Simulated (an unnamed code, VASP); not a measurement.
**Cr (Chromium): VASP beside the unnamed code**

Wanted: the spread between two codes on one cell, functional and k mesh.

Method: plane waves, with VASP 6.6.1 beside it; single point at PBEsol, single point at PBE and single point at PBEsol, DFT+U, in the unnamed code.

### Step 1. The starting structure

Symmetry: Im-3m, No. 229, cubic system. Conventional cell: a = 2.884 Å, b = 2.884 Å, c = 2.884 Å, α = 90.00°, β = 90.00°, γ = 90.00°. Cr has 8 Cr at 2.50 Å nearest.

### Step 2. The unnamed code: single point, PBEsol

The unnamed code runs on its default PAW (the set named soft_2) files.

A single point gives forces, pressure and levels at one fixed geometry, so differences don't come from the geometry; what else differs is listed under the comparison.

input.yaml reads:

```yaml
crystal:
  lattice:
    - [-1.44195, 1.44195, 1.44195]
    - [1.44195, -1.44195, 1.44195]
    - [2.8839, 2.8839, -2.8839]
  atoms:
    - { symbol: Cr, position: [0.0, 0.0, 0.0], spin: 3.0 }
    - { symbol: Cr, position: [0.0, 0.0, 0.5], spin: -3.0 }
hamiltonian:
  xc: pbesol
  pseudopotentials: { kind: paw }
magnetization:
  spin_polarized: true
kpoints:
  mp_grid: { grid: [22, 22, 22] }
scf:
  occupations: { method: methfessel_paxton, width: 0.15 }
  n_extra_bands: 9
output:
  forces: true
  stress: true
  eigenvalues: true
```

Started as:

```console
> dft run input.yaml --threads 2 --pin off --max-ram 4608MiB --backend cpu --events-out ev --progress --plain --runs-dir out
```

Numbers of over 12 decimals in the logs are rounded to 6 here.

Output:

```text
scf.n_extra_bands = 9 over 14 filled bands (N_el = 28.0): the run solves 23 bands
Engine: dft, aarch64-unknown-linux-gnu
Pseudopotentials: kind: paw
Pseudopotential: Cr, paw, valence charge 14, recommended cutoff 420 eV (normal), Cr.paw
Functional definition: PBEsol
  exchange = pbesol_x
  correlation = pbesol_c
Crystal: 2 atoms, lattice volume = 23.985 Å³
Basis set: ecut = 420 eV, 459 PW (Γ), exchange–correlation on 36×36×72 points (8 copies of the dense FFT grid, shifted against one another)
Bands: 23, of which v1, the nominal top of the filled ones, is band 14 counted from 1 (13 counted from 0)
Symmetry: 8 space group operations
Space group: Cmmm (ITA 65), of the structure as read, at distance tolerance 2.9e-5 Å
Magnetic group: BNS 65.490 (UNI 588), of the structure as read, at distance tolerance 2.9e-5 Å
k-points: 1596 of 10648
Non-local potential: Cr, projectors of the file, l = 0: 3, l = 1: 2, l = 2: 3, l = 3: 1
PAW form: soft (Blöchl's): semilocal exchange-correlation on the pseudo side does not see the compensation charge
PAW frozen core: Cr, regenerated for the run's functional, and the local potential with it (the file was generated under x = pbe(κ = 0.804, μ = 0.219515), c = pbe(β = 0.066725))
PAW one-centre angular grid: Cr, 590 points (default); XC on 64 Gauss nodes
Initial density: superposition of atomic densities (chi_scale 0.1, normalization cell)
Starting moments: Σ|m| = 6 μB on 2 of 2 sites
Starting magnetic order: antiferromagnet; a translation exchanges its spin sublattices: spin-degenerate at every k-point
Initial wavefunctions: pseudopotential atomic-orbital guess
Functional: x = pbesol(κ = 0.804, μ = 0.123457), c = pbesol(β = 0.046)
SCF iter   1: F=—  HF=-6705.464247 eV  |F-HF|=—  |Δ(HF+E_count)|=         —  Δρ=2.46e-1 (↑2.46e-1 ↓2.46e-1)  dr2=1.25e1  dr2_m=9.86e0  M=0.000 μB ∫|m|=0.637 μB  β_m=0.30  ethr=3.10e-3  ⟨swp⟩=4.4  Hψ=127714  notcnv=0  defer=70
Mixer restart at iter 1: flushing history
preconditioner: auto → none  [metal: Δε(μ)=0.000 eV  Ē_g=8.982 eV  σ=0.150 eV  W_gap=0.00  n_scr=6 (ndim 8)  ℏωp=26.3 eV  f_vac=0.000  D(μ)=1.06/eV (n_scr^D=6)  sad-step TF]
SCF iter   2: F=—  HF=-6700.527052 eV  |F-HF|=—  |Δ(HF+E_count)|=    4.94e0  Δρ=1.60e-1 (↑1.60e-1 ↓1.60e-1)  dr2=3.86e0  dr2_m=4.60e0  M=0.000 μB ∫|m|=0.680 μB  β_m=0.54  ethr=3.10e-3  ⟨swp⟩=2.0  Hψ=78147  notcnv=0  defer=4867
SCF iter   3: F=—  HF=-6698.321711 eV  |F-HF|=—  |Δ(HF+E_count)|=    2.21e0  Δρ=3.97e-2 (↑3.97e-2 ↓3.97e-2)  dr2=2.03e-1  dr2_m=2.95e-1  M=0.000 μB ∫|m|=0.387 μB  β_m=0.62  ethr=3.10e-3  ⟨swp⟩=2.7  Hψ=67431  notcnv=0  defer=4868
SCF iter   4: F=—  HF=-6698.277248 eV  |F-HF|=—  |Δ(HF+E_count)|=   4.45e-2  Δρ=8.46e-3 (↑8.46e-3 ↓8.46e-3)  dr2=2.14e-2  dr2_m=8.96e-3  M=0.000 μB ∫|m|=0.115 μB  β_m=0.81  ethr=7.24e-4  ⟨swp⟩=2.6  Hψ=74350  notcnv=0  defer=4858
SCF iter   5: F=—  HF=-6698.294927 eV  |F-HF|=—  |Δ(HF+E_count)|=   1.77e-2  Δρ=1.58e-3 (↑1.58e-3 ↓1.58e-3)  dr2=2.75e-4  dr2_m=4.57e-4  M=0.000 μB ∫|m|=0.031 μB  β_m=0.91  ethr=7.66e-5  ⟨swp⟩=2.3  Hψ=59116  notcnv=0  defer=4829
SCF iter   6: F=—  HF=-6698.295388 eV  |F-HF|=—  |Δ(HF+E_count)|=   4.61e-4  Δρ=7.27e-4 (↑7.27e-4 ↓7.27e-4)  dr2=1.93e-5  dr2_m=1.10e-4  M=0.000 μB ∫|m|=0.008 μB  β_m=0.95  ethr=9.81e-7  ⟨swp⟩=2.6  Hψ=60083  notcnv=0  defer=4829
SCF iter   7: F=—  HF=-6698.286720 eV  |F-HF|=—  |Δ(HF+E_count)|=         —  Δρ=1.75e-4 (↑1.75e-4 ↓1.75e-4)  dr2=7.27e-6  dr2_m=3.65e-6  M=0.000 μB ∫|m|=0.006 μB  β_m=0.95  ethr=6.88e-8  ⟨swp⟩=2.1  Hψ=55585  notcnv=0  defer=4829
Mixer restart at iter 7: flushing history
iteration 7: the input's own smearing fills from here on; a Gaussian of 0.15 eV has filled iterations ahead of it
SCF iter   8: F=—  HF=-6698.286723 eV  |F-HF|=—  |Δ(HF+E_count)|=   3.23e-6  S|Δr|=    0.00e0  Δρ=1.99e-4 (↑1.99e-4 ↓1.99e-4)  dr2=2.20e-5  dr2_m=1.79e-6  M=0.000 μB ∫|m|=0.004 μB  β_m=0.95  ethr=2.60e-8  ⟨swp⟩=2.0  Hψ=54989  notcnv=0  defer=4829
SCF iter   9: F=—  HF=-6698.286719 eV  |F-HF|=—  |Δ(HF+E_count)|=   3.96e-6  S|Δr|=    0.00e0  Δρ=1.30e-4 (↑1.30e-4 ↓1.30e-4)  dr2=7.69e-6  dr2_m=1.30e-6  M=0.000 μB ∫|m|=0.004 μB  β_m=0.85  ethr=2.60e-8  ⟨swp⟩=2.0  Hψ=54990  notcnv=0  defer=4829
SCF iter  10: F=—  HF=-6698.286718 eV  |F-HF|=—  |Δ(HF+E_count)|=   1.38e-6  S|Δr|=    0.00e0  Δρ=6.03e-5 (↑6.03e-5 ↓6.03e-5)  dr2=7.08e-7  dr2_m=4.96e-7  M=0.000 μB ∫|m|=0.002 μB  β_m=0.87  ethr=2.60e-8  ⟨swp⟩=2.2  Hψ=43090  notcnv=0  defer=4829
SCF iter  11: F=—  HF=-6698.286718 eV  |F-HF|=—  |Δ(HF+E_count)|=   7.66e-8  S|Δr|=    0.00e0  Δρ=1.79e-5 (↑1.79e-5 ↓1.79e-5)  dr2=3.86e-8  dr2_m=4.88e-8  M=0.000 μB ∫|m|=0.001 μB  β_m=0.79  ethr=3.57e-10  ⟨swp⟩=6.3  Hψ=161358  notcnv=0
SCF iter  12: F=—  HF=-6698.286718 eV  |F-HF|=—  |Δ(HF+E_count)|=   2.12e-8  S|Δr|=    0.00e0  Δρ=2.54e-6 (↑2.54e-6 ↓2.54e-6)  dr2=6.88e-10  dr2_m=1.04e-9  M=0.000 μB ∫|m|=0.000 μB  β_m=0.89  ethr=1.38e-10  ⟨swp⟩=3.0  Hψ=75280  notcnv=0
SCF iter  13: F=-6698.286718 eV  HF=-6698.286718 eV  |F-HF|=3.64e-12  |Δ(HF+E_count)|=  6.01e-10  S|Δr|=    0.00e0  Δρ=2.21e-7 (↑2.21e-7 ↓2.21e-7)  dr2=3.54e-12  dr2_m=8.32e-12  M=0.000 μB ∫|m|=0.000 μB  ethr=2.46e-12  ⟨swp⟩=2.0  Hψ=65575  notcnv=0
SCF 1 converged in 13 iterations: F = -6698.286718 eV  dr2 = 3.54e-12
  greatest PAW one-centre occupation: 1.000 electrons in one spin orbital (limit 2), on the Cr atom at site 1 (counted from 0), in its partial waves of l = 0
WARN: the starting moments were not kept: the SCF closed with an absolute magnetisation of 5.1e-6 μB, where they sum to 6 μB in size (2 sites). That is at most 0.1 of that sum. Measured as dr2_m measures the in/out step, that magnetisation stands 1.0e-11 eV from none, at or under the dr2_threshold of 1.0e-7 eV: it is no larger than a step whose dr2_m would equal this threshold. The system may hold no moment; this SCF [...]
this state was not tested for a lower state beside it, because cold or Methfessel-Paxton smearing, or corrected tetrahedra, fill the levels in a way that the test cannot read (fill_not_monotonic; see scf.lower_state_search)
SCF converged after 13 iterations
Magnetization: 0.0000 μB (14.0000 up, 14.0000 down)
Absolute magnetization: 0.0000 μB (∫|ρ↑−ρ↓|, with the PAW one-centre terms)
Spin contamination: 0.0000 ħ² per cell (⟨S²⟩ above its minimum at these occupations)
Per-site moments (μB) at R_I (Å): [(2.118686185978062e-6, 1.030231), (-2.118686185978062e-6, 1.030231)]
Free energy (F): -6698.286718 eV
Harris-Foulkes:  -6698.286718 eV  (|F-HF|=3.64e-12)
Internal energy: -6698.285974 eV  (E = F + TS)
E sigma→0 (E₀):  -6698.286532 eV
Entropy (-TS):   -0.000744 eV (-0.372 meV/atom)
Fermi energy:    18.471312 eV
--- Per-component energies (eV) ---
  E_band       = -312.964838
  E_kinetic    = 684.492992
  E_local      = -2414.721361  (includes V_loc(G=0)·N_el)
  E_nonlocal   = 158.966578
  E_hartree    = 1044.899029
  E_xc         = -277.689964
  E_vxc        = -355.775963  (∫ρ·V_xc dr)
  E_paw        = -2333.015947  (= ΣΔE_a)
  E_vpaw       = -475.725915  (= ΣTr[D̂ρ^β])
  E_aug_tail   = 0.000759  (compensation charges beyond the density's cutoff)
  E_ewald      = -3561.538060
  E_core_change = 0.319999  (= ΣΔE_core)
  E_smearing   = -0.000744  (= −TS)
  E_closure    = -0.000000  (closes the sum)
  Σ components = -6698.286718   (vs F -6698.286718, Δ=0.00e0)
--- Forces (eV/Å), atoms counted from 1 ---
  atom   1  Cr    -0.00000000    -0.00000000     0.00000000
  atom   2  Cr     0.00000000     0.00000000     0.00000000
  max |Σ_I F_I| component: 4.42e-29 eV/Å
--- Stress (GPa, compression-positive) ---
      -17.667886       0.094831       0.000000
        0.094831     -17.667886       0.000000
        0.000000       0.000000     -17.701133
  P = ⅓ Tr σ = -17.6790 GPa (-176.790 kbar)
--- Band table (eV; the first three rows and the last of 3192) ---
  k-point 0 ↑: bands = [... 10 lower, 16.1202, 17.6007, 17.6013, 17.6016, 19.4468, 19.5393, 19.5395, 19.5430, ... 5 higher]
  k-point 1 ↑: bands = [... 10 lower, 16.1269, 17.5931, 17.6001, 17.6156, 19.3547, 19.5294, 19.5401, 19.5674, ... 5 higher]
  k-point 2 ↑: bands = [... 10 lower, 16.1470, 17.5678, 17.5962, 17.6600, 19.1517, 19.5009, 19.5419, 19.5781, ... 5 higher]
  k-point 1595 ↓: bands = [... 10 lower, 15.7558, 15.7558, 18.0007, 18.0007, 18.8278, 18.8278, 21.0116, 21.0116, ... 5 higher]
```

The job ended after 40 s (2 threads of Arm Neoverse V2, shared host; peak memory 1.3 GiB).

In the SCF lines HF is the Harris–Foulkes energy and dr2 the Hartree energy of the density residual, in eV; the loop may stop once dr2 is under the threshold and the program's other checks hold. Hψ counts applications of the Hamiltonian.

The run ends at a pressure of -17.68 GPa.

### Step 3. VASP: single point, PBEsol

The same cell, functional, mesh and smearing now go to VASP, with its own data sets and cutoff.

Lines of VASP's logs that name or quote its potential files are left out.

INCAR reads:

```
SYSTEM = Cr
PREC = Accurate
ENCUT = 400
EDIFF = 1E-06
NELM = 150
ISMEAR = 1
SIGMA = 0.15
LREAL = .FALSE.
ALGO = Normal
GGA = PS
NBANDS = 19
ISPIN = 2
MAGMOM = 3 -3
LMAXMIX = 4
LORBIT = 11
LWAVE = .FALSE.
LCHARG = .FALSE.
KPAR = 2
```

POSCAR reads:

```
Cr
1.0
   -1.4419500000      1.4419500000      1.4419500000
    1.4419500000     -1.4419500000      1.4419500000
    2.8839000000      2.8839000000     -2.8839000000
Cr
2
Direct
    0.0000000000      0.0000000000      0.0000000000
    0.0000000000      0.0000000000      0.5000000000
```

KPOINTS reads:

```
Automatic mesh
0
Gamma
22 22 22
0 0 0
```

The projector-augmented-wave data sets are Cr_pv (PBE family, release 64).

Started as:

```console
> mpirun -np 2 vasp_std
```

Output:

```text
[banner, memory and clock lines left out]
running    2 mpi-ranks, on    1 nodes
 distrk:  each k-point on    1 cores,    2 groups
 distr:  one band on    1 cores,    1 groups

 POSCAR found type information on POSCAR Cr
 POSCAR found :  1 types and       2 ions
|                                                                             |
|               ----> ADVICE to this user running VASP <----                  |
|                                                                             |
|     You enforced a specific xc type in the INCAR file but a different       |
|     [... a line on the potential file left out ...]
|     I HOPE YOU KNOW WHAT YOU ARE DOING!                                     |
|                                                                             |

 LDA part: xc-table for (Slater+PW92), standard interpolation
 POSCAR, INCAR and KPOINTS ok, starting setup
 FFT: planning ... GRIDC
 FFT: planning ... GRID_SOFT
 FFT: planning ... GRID
 WAVECAR not read
 entering main loop
       N       E                     dE             d eps       ncg     rms          rms(c)
DAV:   1     0.208483329589E+03    0.20848E+03   -0.12081E+04122425   0.129E+03
DAV:   2    -0.152987885984E+02   -0.22378E+03   -0.21890E+03122811   0.397E+02
DAV:   3    -0.222770993386E+02   -0.69783E+01   -0.68970E+01130314   0.850E+01
DAV:   4    -0.223837994567E+02   -0.10670E+00   -0.10644E+00164001   0.948E+00
DAV:   5    -0.223856598019E+02   -0.18603E-02   -0.18488E-02135834   0.117E+00    0.237E+01
DAV:   6    -0.200086276653E+02    0.23770E+01   -0.18454E+01124679   0.460E+01    0.783E+00
DAV:   7    -0.203362012646E+02   -0.32757E+00   -0.10479E+00127293   0.751E+00    0.478E+00
DAV:   8    -0.203604344077E+02   -0.24233E-01   -0.78021E-02156703   0.243E+00    0.179E+00
DAV:   9    -0.203728765454E+02   -0.12442E-01   -0.26895E-01151747   0.409E+00    0.441E-01
DAV:  10    -0.203755746930E+02   -0.26981E-02   -0.23755E-02127777   0.996E-01    0.141E-01
DAV:  11    -0.203756758106E+02   -0.10112E-03   -0.82982E-04153314   0.259E-01    0.543E-02
DAV:  12    -0.203756787026E+02   -0.28920E-05   -0.10937E-04166978   0.810E-02    0.258E-02
DAV:  13    -0.203756763935E+02    0.23091E-05   -0.14181E-05139661   0.372E-02    0.934E-03
DAV:  14    -0.203756757813E+02    0.61221E-06   -0.25830E-06 77474   0.126E-02
   1 F= -.20375676E+02 E0= -.20375411E+02  d E =-.794833E-03  mag=    -0.0000
```

OUTCAR, selected parts (step 3):

```text
ion  position               nearest neighbor table
   1  0.000  0.000  0.000-   2 2.50   2 2.50   2 2.50   2 2.50   2 2.88   2 2.88   2 2.88   2 2.88

  LATTYP: Found a base centered orthorhombic cell.
 ALAT       =     2.8839000000
 B/A-ratio  =     1.4142135624
 C/A-ratio  =     1.4142135624

 Subroutine GETGRP returns: Found  8 space group operations
 (whereof  8 operations were pure point group operations)

The static configuration has the point symmetry D_2h.

 Found   1596 irreducible k-points:

   k-points           NKPTS =   1596   k-points in BZ     NKDIM =   1596   number of bands    NBANDS=     19

   dimension x,y,z NGX =    16 NGY =   16 NGZ =   36
   dimension x,y,z NGXF=    32 NGYF=   32 NGZF=   72

   ENCUT  =  400.0 eV  29.40 Ry    5.42 a.u.   4.07  4.07  8.15*2*pi/ulx,y,z

   NELECT =      24.0000    total number of electrons

 k-points in reciprocal lattice and weights: Automatic mesh
   0.00000000  0.00000000  0.00000000       0.000
   0.04545455  0.00000000  0.00000000       0.001
   0.09090909  0.00000000  0.00000000       0.001
   0.13636364  0.00000000  0.00000000       0.001
   0.18181818  0.00000000  0.00000000       0.001
   0.22727273  0.00000000  0.00000000       0.001
   0.27272727  0.00000000  0.00000000       0.001
   0.31818182  0.00000000  0.00000000       0.001
   0.36363636  0.00000000  0.00000000       0.001
[...]
-0.45454545  0.45454545  0.50000000       0.000
   0.50000000  0.50000000  0.50000000       0.000

 average (electrostatic) potential at core
       1 -66.2722       2 -66.2722

 E-fermi :  10.3050

 spin component 1
 k-point     1 :       0.0000    0.0000    0.0000
  band No.  band energies     occupation
    ...
      8       6.0294      1.00000
      9       7.9679      1.00000
     10       9.4388      1.00000
     11       9.4393      1.00000
     12       9.4396      1.00000
     13      11.3152     -0.00000
     14      11.3526     -0.00000
     15      11.3529     -0.00000
     16      11.3607     -0.00000
     17      11.6697     -0.00000
    ...

 k-point     2 :       0.0455    0.0000    0.0000
  band No.  band energies     occupation
    ...
      8       6.0807      1.00000
      9       7.9840      1.00000
     10       9.4057      1.00000
     11       9.4345      1.00000
     12       9.4987      1.00000
     13      10.8748     -0.00000
     14      11.3147     -0.00000
     15      11.3537     -0.00000
     16      11.3551     -0.00000
     17      11.8706     -0.00000
    ...

 k-point     3 :       0.0909    0.0000    0.0000
  band No.  band energies     occupation
    ...
      9       8.0271      1.00000
     10       9.3091      1.00000
     11       9.4127      1.00000
     12       9.6727      1.00000
     13      10.2281      0.87725
     14      11.2173     -0.00000
     15      11.3186     -0.00000
     16      11.3628     -0.00000
     17      11.9438     -0.00000
     18      13.6245      0.00000
    ...

 k-point     4 :       0.1364    0.0000    0.0000
  band No.  band energies     occupation
    ...
      9       8.0766      1.00000
     10       9.1592      1.00000
     11       9.3571      1.00000
     12       9.5924      1.00000
     13       9.9539      1.00229
     14      11.1061     -0.00000
     15      11.2661     -0.00000
     16      11.3776     -0.00000
     17      11.9078     -0.00000
     18      14.0660      0.00000
    ...

 k-point     5 :       0.1818    0.0000    0.0000
  band No.  band energies     occupation
    ...
      8       6.7652      1.00000
      9       8.0914      1.00000
     10       8.9719      1.00000
     11       9.0593      1.00000
     12       9.2595      1.00000
     13      10.3289      0.36744
     14      11.0341     -0.00000
     15      11.2102     -0.00000
     16      11.4016     -0.00000
     17      11.8515     -0.00000
    ...

 k-point     6 :       0.2273    0.0000    0.0000
  band No.  band energies     occupation
    ...
      8       7.0251      1.00000
      9       8.0277      1.00000
     10       8.7569      1.00000
     11       8.7651      1.00000
     12       9.1520      1.00000
     13      10.7783     -0.00004
     14      11.0299     -0.00000
     15      11.1728     -0.00000
     16      11.4360     -0.00000
     17      11.8160     -0.00000
    ...

  Total       -2.9294097     -2.9294097     -2.9342948      0.0142960      0.0000000      0.0000000
  in kB     -195.6816550   -195.6816550   -196.0079689      0.9549562      0.0000000      0.0000000
  external PRESSURE =    -195.7904263 kB  Pullay stress =       0.0000000 kB

  energy-cutoff  :      400.00
  volume of cell :       23.99
      direct lattice vectors                 reciprocal lattice vectors
    -1.441950000  1.441950000  1.441950000     0.000000000  0.346752661  0.346752661
     1.441950000 -1.441950000  1.441950000     0.346752661  0.000000000  0.346752661
     2.883900000  2.883900000 -2.883900000     0.173376331  0.173376331  0.000000000

 POSITION                                       TOTAL-FORCE (eV/Angst)
 -----------------------------------------------------------------------------------
      0.00000      0.00000      0.00000        -0.000000     -0.000000      0.000000
      1.44195      1.44195     -1.44195         0.000000      0.000000     -0.000000
 -----------------------------------------------------------------------------------
    total drift:                                0.000000      0.000000     -0.000000

  FREE ENERGIE OF THE ION-ELECTRON SYSTEM (eV)
  ---------------------------------------------------
  free  energy   TOTEN  =       -20.3756757813 eV

  energy  without entropy=      -20.3748809481  energy(sigma->0) =      -20.37541084

 total charge
# of ion       s       p       d       tot
------------------------------------------
    1        0.417   6.386   4.170  10.974
    2        0.417   6.386   4.170  10.974
--------------------------------------------------
tot          0.835  12.772   8.341  21.948

 magnetization (x)
# of ion       s       p       d       tot
------------------------------------------
    1        0.000   0.000   0.000   0.000
    2       -0.000  -0.000  -0.000  -0.000
--------------------------------------------------
tot          0.000   0.000   0.000   0.000

[... 1 further part left out ...]
```

The moments of the start collapse, so the state is non-magnetic; other starts or orders were not tried. LASPH is off, so gradient terms of the non-spherical density inside the spheres are left out; for open d or f shells this can shift gaps and moments. The PAW data sets were made with PBE, which is usual practice but a small mismatch for other functionals.

### Step 4. Comparison

Known differences besides the PAW data sets themselves: the data sets hold 28 valence electrons in the unnamed code (default PAW (the set named soft_2) files) and 24 in VASP; the cutoff is 420 eV in the unnamed code and 400 eV in VASP; the unnamed code makes its cores anew for this functional, VASP keeps those of its PBE data sets; VASP leaves aspherical gradient terms in its spheres out (LASPH is not set), the unnamed code keeps them. Total energies have different zeros and are not compared.

Compared:

| quantity | unnamed code | VASP | difference |
| --- | --- | --- | --- |
| pressure (GPa) | -17.68 | -19.58 | +1.90 |

The unnamed code's pressure holds a Pulay correction of 0.08 GPa; VASP's holds none.

### Step 5. Further runs

The difference is large enough to ask for its cause, so further runs change the set-up of one program at a time, as the table lists.

| run | difference in pressure (GPa) |
| --- | --- |
| as above | 1.9 |
| cores kept as stored, as VASP does, whose cores stay as stored | 1.9 |
| unnamed code's larger PAW set (cutoff 1070 eV) | 1.8 |

Wall times of the further runs, in the table's order: the unnamed code 46 s and the unnamed code 3 min, on 2 threads of Arm Neoverse V2, shared host.

(Continued in part 2 of 2.)

[Lines on the potential files, build, host, timing and source positions are cut from VASP's logs without a mark.]

[Logs are printed without paths, hosts, clocks, repeated set-up lines and the standing remarks that a program may print on its own settings, such as how far it seeks lower states.]

[Hosts, paths, dates, database ids (printed as entryN), source tags and the programs' standing remarks are cut or masked in the printed files.]
